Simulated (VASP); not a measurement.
# Cr (Im-3m) in VASP: single point with PBE

Aim: the single point of Cr with PBE.

All numbers are computed with VASP 6.6.1; they aren't measurements. Logs are shortened: lines on timing, memory, paths and dates and some standing lists are left out, and cuts for length are marked.

## Step 1: The structure

It takes space group Im-3m (No. 229, cubic). Conventional cell: a = 2.969 Å, b = 2.969 Å, c = 2.969 Å, α = 90.00°, β = 90.00°, γ = 90.00°. Around Cr (site symmetry m-3m) lie 8 Cr at 2.57 Å.

## Step 2: Single point, PBE, collinear spin, typed start

INCAR

```
SYSTEM = Cr
PREC = Accurate
ENCUT = 520
EDIFF = 1E-7
ISMEAR = -1
SIGMA = 0.1
LREAL = .FALSE.
LASPH = .TRUE.
NELM = 150
ALGO = Normal
ISIF = 2
LWAVE = .FALSE.
LCHARG = .FALSE.
ISPIN = 2
MAGMOM = 1.69 -1.69
LORBIT = 11
LMAXMIX = 4
GGA = PE
NBANDS = 23
```

KPOINTS

```
Automatic mesh
0
G
  13 13 13
  0 0 0
```

POSCAR

```
Cr
1.0
    2.9688993551      0.0000000000      0.0000000000
    0.0000000000      2.9688993551      0.0000000000
    0.0000000000      0.0000000000      2.9688993551
Cr
2
Direct
    0.0000000000      0.0000000000      0.0000000000
    0.5000000000      0.5000000000      0.5000000000
```

Potentials or basis: VASP PAW PBE potentials, release 64 (Cr_pv).

Run with:

```
> cat potpaw_PBE.64/Cr_pv/POTCAR > POTCAR
> mpirun -np 1 vasp_std > vasp.out
```

OUTCAR:

```text
SYSTEM = Cr
   PREC = Accurate
   ENCUT = 520
   EDIFF = 1E-7
   ISMEAR = -1
   LREAL = .FALSE.
   LASPH = .TRUE.
   NELM = 150
   ISIF = 2
   ISPIN = 2
   LORBIT = 11
   GGA = PE

 ion  position               nearest neighbor table
   1  0.000  0.000  0.000-   2 2.57   2 2.57   2 2.57   2 2.57   2 2.57   2 2.57   2 2.57   2 2.57

   2  0.500  0.500  0.500-   1 2.57   1 2.57   1 2.57   1 2.57   1 2.57   1 2.57   1 2.57   1 2.57

  LATTYP: Found a simple cubic cell.
 ALAT       =     2.9688993551

  Lattice vectors:

 A1 = (   2.9688993551,   0.0000000000,   0.0000000000)
 A2 = (   0.0000000000,   2.9688993551,   0.0000000000)
 A3 = (   0.0000000000,   0.0000000000,   2.9688993551)

Analysis of symmetry for initial positions (statically):
=====================================================================
 Subroutine PRICEL returns following result:

  LATTYP: Found a body centered cubic cell.
 ALAT       =     2.9688993551

  Lattice vectors:

 A1 = (   1.4844496776,   1.4844496776,  -1.4844496775)
 A2 = (  -1.4844496776,   1.4844496775,   1.4844496775)
 A3 = (   1.4844496776,  -1.4844496775,   1.4844496776)

   2 primitive cells build up your supercell.

 Routine SETGRP: Setting up the symmetry group for a
 simple cubic supercell.

 Subroutine GETGRP returns: Found 48 space group operations
 (whereof 48 operations were pure point group operations)
 out of a pool of 48 trial point group operations.

The static configuration has the point symmetry O_h .

Analysis of symmetry for dynamics (positions and initial velocities):
=====================================================================
 Subroutine PRICEL returns following result:

  LATTYP: Found a body centered cubic cell.
 ALAT       =     2.9688993551

  Lattice vectors:

 A1 = (   1.4844496776,   1.4844496776,  -1.4844496775)
 A2 = (  -1.4844496776,   1.4844496775,   1.4844496775)
 A3 = (   1.4844496776,  -1.4844496775,   1.4844496776)

   2 primitive cells build up your supercell.

 Routine SETGRP: Setting up the symmetry group for a
 simple cubic supercell.

 Subroutine GETGRP returns: Found 48 space group operations
 (whereof 48 operations were pure point group operations)
 out of a pool of 48 trial point group operations.

The dynamic configuration has the point symmetry O_h .

Analysis of structural, dynamic, and magnetic symmetry:
=====================================================================
 Subroutine PRICEL returns following result:

  LATTYP: Found a body centered cubic cell.
 ALAT       =     2.9688993551

  Lattice vectors:

 A1 = (   1.4844496776,   1.4844496776,  -1.4844496775)
 A2 = (  -1.4844496776,   1.4844496775,   1.4844496775)
 A3 = (   1.4844496776,  -1.4844496775,   1.4844496776)

   2 primitive cells build up your supercell.

 Routine SETGRP: Setting up the symmetry group for a
 simple cubic supercell.

 Subroutine GETGRP returns: Found 48 space group operations
 (whereof 48 operations were pure point group operations)
 out of a pool of 48 trial point group operations.

The overall configuration has the point symmetry O_h .

 Subroutine INISYM returns: Found 48 space group operations
 (whereof 48 operations are pure point group operations),
 and found     2 'primitive' translations

----------------------------------------------------------------------------------------

                                     Primitive cell

  volume of cell :      13.0845

  direct lattice vectors                    reciprocal lattice vectors
     1.484449678  1.484449678 -1.484449678     0.336825160  0.336825160  0.000000000
    -1.484449678  1.484449678  1.484449678    -0.000000000  0.336825160  0.336825160
     1.484449678 -1.484449678  1.484449678     0.336825160  0.000000000  0.336825160

  length of vectors
     2.571142263  2.571142263  2.571142263     0.476342709  0.476342709  0.476342709

  position of ions in fractional coordinates (direct lattice)
     0.000000000  0.000000000  0.000000000

  ion indices of the primitive-cell ions
   primitive index   ion index
                 1           1

----------------------------------------------------------------------------------------

 KPOINTS: Automatic mesh

Automatic generation of k-mesh.
 Grid dimensions read from file:
 generate k-points for:   13   13   13

 Generating k-lattice:

  Cartesian coordinates                     Fractional coordinates (reciprocal lattice)
     0.025909628  0.000000000  0.000000000     0.076923077  0.000000000  0.000000000
     0.000000000  0.025909628  0.000000000     0.000000000  0.076923077  0.000000000
     0.000000000  0.000000000  0.025909628     0.000000000  0.000000000  0.076923077

  Length of vectors
     0.025909628  0.025909628  0.025909628

  Shift w.r.t. Gamma in fractional coordinates (k-lattice)
     0.000000000  0.000000000  0.000000000

 Subroutine IBZKPT returns following result:
 ===========================================

 Found     84 irreducible k-points:

 Following reciprocal coordinates:
            Coordinates               Weight
  0.000000  0.000000  0.000000      1.000000
  0.076923  0.000000  0.000000      6.000000
  0.153846  0.000000  0.000000      6.000000
  0.230769  0.000000  0.000000      6.000000
  0.307692  0.000000  0.000000      6.000000
  0.384615  0.000000  0.000000      6.000000
[... 16 lines left out ...]
  0.307692  0.307692  0.000000     12.000000
  0.384615  0.307692  0.000000     24.000000
 [... further k-points ...]
   k-points           NKPTS =     84   k-points in BZ     NKDIM =     84   number of bands    NBANDS=     23
   number of dos      NEDOS =    301   number of ions     NIONS =      2
   total plane-waves  NPLWV =  13824
   dimension x,y,z NGX =    24 NGY =   24 NGZ =   24
   dimension x,y,z NGXF=    48 NGYF=   48 NGZF=   48
   ions per type =               2
   NGX,Y,Z   is equivalent  to a cutoff of  13.44, 13.44, 13.44 a.u.
   NGXF,Y,Z  is equivalent  to a cutoff of  26.88, 26.88, 26.88 a.u.
 SYSTEM =  Cr
   PREC   = accura    normal or accurate (medium, high low for compatibility)
   ISTART =      0    job   : 0-new  1-cont  2-samecut
   ICHARG =      2    charge: 1-file 2-atom 10-const
   ISPIN  =      2    spin polarized calculation?
   LNONCOLLINEAR =      F non collinear calculations
   LSORBIT =      F    spin-orbit coupling
   LASPH  =      T    aspherical Exc in radial PAW
   ENCUT  =  520.0 eV  38.22 Ry    6.18 a.u.   5.52  5.52  5.52*2*pi/ulx,y,z
   NELM   =    150;   NELMIN=  2; NELMDL= -5     # of ELM steps
   EDIFF  = 0.1E-06   stopping-criterion for ELM
   LREAL  =      F    real-space projection
   EDIFFG = 0.1E-05   stopping-criterion for IOM
   NSW    =      0    number of steps for IOM
   IBRION =     -1    ionic relax: 0-MD 1-quasi-New 2-CG
   NFREE  =      0    steps in history (QN), initial steepest desc. (CG)
   ISIF   =      2    stress and relaxation
   ISYM   =      2    0-nonsym 1-usesym 2-fastsym
   POTIM  = 0.5000    time-step for ionic-motion
   TEBEG  =    0.0;   TEEND  =   0.0 temperature during run
   PSTRESS=    0.0 pullay stress
   NELECT =      24.0000    total number of electrons
   NUPDOWN=      -1.0000    fix difference up-down
   EMIN   =  10.00;   EMAX   =-10.00  energy-range for DOS
   EFERMI =   0.00;   METHOD = LEGACY
   ISMEAR =    -1;   SIGMA  =   0.10  broadening in eV -4-tet -1-fermi 0-gaus
   EFERMI_NEDOS =   21; number of points for ismear=-14 and -15
   IALGO  =     38    algorithm
   IMIX   =      4    mixing-type and parameters
     AMIX     =   0.40;   BMIX     =  1.00
     AMIX_MAG =   1.60;   BMIX_MAG =  1.00
  volume/ion in A,a.u.               =      13.08        88.30
  Fermi-wavevector in a.u.,A,eV,Ry     =   1.590559  3.005721 34.421077  2.529878
  Thomas-Fermi vector in A             =   2.689235
   LORBIT       =     11    0 simple, 1 ext, 2 COOP (PROOUT), +10 PAW based schemes
   GGA     = PE    functional components
   LHFCALC =     F    Hartree Fock is set to
   AEXX    =    0.0000 exact exchange contribution
   IVDW    =     0    specifies the selected vdW correction
   LEPSILON=     F    determine dielectric tensor
   LRPA    =     F    only Hartree local field effects (RPA)
 spin polarized calculation
  energy-cutoff  :      520.00
  volume of cell :       26.17
 maximum number of plane-waves:       739
 NGX is ok and might be reduce to    24
   NGX = 11   NGY = 11   NGZ = 11

 number of electron      24.0000016 magnetization       0.0000000

 number of electron      24.0000016 magnetization      -0.0000000

 Free energy of the ion-electron system (eV)
  ---------------------------------------------------
  ext. energy  EPLUGINS =         0.00000000
  ---------------------------------------------------
  free energy    TOTEN  =       -18.94661396 eV

  energy without entropy =      -18.92682501  energy(sigma->0) =      -18.93671948

 E-fermi :   9.3644     XC(G=0): -12.9184

 val. band max:        9.2744098249   @ k =   0.3846   0.0769   0.0000
 cond. band min:       9.3839649574   @ k =   0.4615   0.3846   0.0000
 fundamental gap:      0.1095551325
 Fermi energy:         9.3643677000

 spin component 1

 k-point     1 :       0.0000    0.0000    0.0000
  band No.  band energies     occupation
      1     -34.4314      1.00000
      2     -34.4314      1.00000
      3     -34.4314      1.00000
      4     -32.5810      1.00000
      5     -32.5810      1.00000
      6     -32.5810      1.00000
[... 15 lines left out ...]
     22      18.8803      0.00000
     23      25.1624      0.00000

 k-point     2 :       0.0769    0.0000    0.0000
  band No.  band energies     occupation
      1     -34.4360      1.00000
      2     -34.4296      1.00000
      3     -34.4296      1.00000
      4     -32.5890      1.00000
      5     -32.5820      1.00000
      6     -32.5820      1.00000
[... 15 lines left out ...]
     22      19.1496      0.00000
     23      25.1730      0.00000

 k-point     3 :       0.1538    0.0000    0.0000
  band No.  band energies     occupation
      1     -34.4488      1.00000
      2     -34.4245      1.00000
      3     -34.4245      1.00000
      4     -32.6114      1.00000
      5     -32.5849      1.00000
      6     -32.5849      1.00000
[... 15 lines left out ...]
     22      19.8907      0.00000
     23      25.2067      0.00000
[... 495 lines left out ...]
 k-point    23 :       0.3077    0.3077    0.0000
  band No.  band energies     occupation
      1     -34.5103      1.00000
      2     -34.4820      1.00000
      3     -34.3981      1.00000
      4     -32.6663      1.00000
      5     -32.6307      1.00000
      6     -32.5930      1.00000
[... 15 lines left out ...]
     22      22.5966      0.00000
     23      24.3334      0.00000

 k-point    24 :       0.3846    0.3077    0.0000
  band No.  band energies     occupation
      1     -34.5248      1.00000
      2     -34.4956      1.00000
      3     -34.3947      1.00000
      4     -32.6695      1.00000
      5     -32.6354      1.00000
      6     -32.5928      1.00000
[... 15 lines left out ...]
     22      21.2817      0.00000
     23      25.4227      0.00000

 [... further k-points ...]

 spin component 2

 k-point     1 :       0.0000    0.0000    0.0000
  band No.  band energies     occupation
      1     -34.4314      1.00000
      2     -34.4314      1.00000
      3     -34.4314      1.00000
      4     -32.5810      1.00000
      5     -32.5810      1.00000
      6     -32.5810      1.00000
[... 15 lines left out ...]
     22      18.8803      0.00000
     23      25.1624      0.00000

 k-point     2 :       0.0769    0.0000    0.0000
  band No.  band energies     occupation
      1     -34.4360      1.00000
      2     -34.4296      1.00000
      3     -34.4296      1.00000
      4     -32.5890      1.00000
      5     -32.5820      1.00000
      6     -32.5820      1.00000
[... 15 lines left out ...]
     22      19.1496      0.00000
     23      25.1730      0.00000

 k-point     3 :       0.1538    0.0000    0.0000
  band No.  band energies     occupation
      1     -34.4488      1.00000
      2     -34.4245      1.00000
      3     -34.4245      1.00000
      4     -32.6114      1.00000
      5     -32.5849      1.00000
      6     -32.5849      1.00000
[... 15 lines left out ...]
     22      19.8907      0.00000
     23      25.2067      0.00000
[... 495 lines left out ...]
 k-point    23 :       0.3077    0.3077    0.0000
  band No.  band energies     occupation
      1     -34.5103      1.00000
      2     -34.4820      1.00000
      3     -34.3981      1.00000
      4     -32.6663      1.00000
      5     -32.6307      1.00000
      6     -32.5930      1.00000
[... 15 lines left out ...]
     22      22.5966      0.00000
     23      24.3334      0.00000

 k-point    24 :       0.3846    0.3077    0.0000
  band No.  band energies     occupation
      1     -34.5248      1.00000
      2     -34.4956      1.00000
      3     -34.3947      1.00000
      4     -32.6695      1.00000
      5     -32.6354      1.00000
      6     -32.5928      1.00000
[... 15 lines left out ...]
     22      21.2817      0.00000
     23      25.4227      0.00000

 [... further k-points ...]
[... 5 lines left out ...]
  --------------------------------------------------------------------------------------
  -------------------------------------------------------------------------------------
  Total       -2.1853983     -2.1853983     -2.1853983      0.0000000      0.0000000      0.0000000
  in kB     -133.7995829   -133.7995829   -133.7995829      0.0000000      0.0000000      0.0000000
  external PRESSURE =    -133.7995829 kB  Pullay stress =       0.0000000 kB

 VOLUME and BASIS-vectors are now :
 -----------------------------------------------------------------------------
  energy-cutoff  :      520.00
  volume of cell :       26.17
      direct lattice vectors                 reciprocal lattice vectors
     2.968899355  0.000000000  0.000000000     0.336825160  0.000000000  0.000000000
     0.000000000  2.968899355  0.000000000     0.000000000  0.336825160  0.000000000
     0.000000000  0.000000000  2.968899355     0.000000000  0.000000000  0.336825160

 POSITION                                       TOTAL-FORCE (eV/Angst)
 -----------------------------------------------------------------------------------
      0.00000      0.00000      0.00000         0.000000      0.000000      0.000000
      1.48445      1.48445      1.48445        -0.000000     -0.000000     -0.000000
 -----------------------------------------------------------------------------------
    total drift:                                0.000000      0.000000     -0.000000

  FREE ENERGIE OF THE ION-ELECTRON SYSTEM (eV)
  ---------------------------------------------------
  free  energy   TOTEN  =       -18.9466139578 eV

  energy  without entropy=      -18.9268250109  energy(sigma->0) =      -18.93671948

 total charge

# of ion       s       p       d       tot
------------------------------------------
    1        0.396   6.330   4.097  10.823
    2        0.396   6.330   4.097  10.823
--------------------------------------------------
tot          0.792  12.660   8.195  21.646

 magnetization (x)

# of ion       s       p       d       tot
------------------------------------------
    1        0.024   0.017   1.758   1.798
    2       -0.024  -0.017  -1.758  -1.798
--------------------------------------------------
tot          0.000   0.000   0.000   0.000
```

It took 1.9 min on 1 thread of AMD EPYC 7R43 (Zen 3), shared host; peak memory 0.15 GiB.

What came out:

```
Free energy                                           : -18.9466 eV
Pressure                                              : -13.4 GPa
Band gap on the k mesh                                : none (metal or under the smearing width)
Net moment                                            : 0.00 μB per cell
Site moments                                          : Cr +1.80, -1.80 μB
Valence electrons inside the program's atomic spheres : Cr 10.82
```

Levels at points of the mesh, in eV from the Fermi level:
Spin up:
```csv
k point,band 10,band 11,band 12,band 13,band 14,band 15
"(0.00, 0.00, 0.00)",-0.88,-0.88,-0.88,1.22,1.22,2.51
```
Spin down:
```tsv
k point	band 8	band 9	band 10	band 11	band 12	band 13	band 14	band 15	band 16	band 17
(0.00, 0.00, 0.00)	-3.62	-3.62	-0.88	-0.88	-0.88	1.22	1.22	2.51	2.51	2.51
```
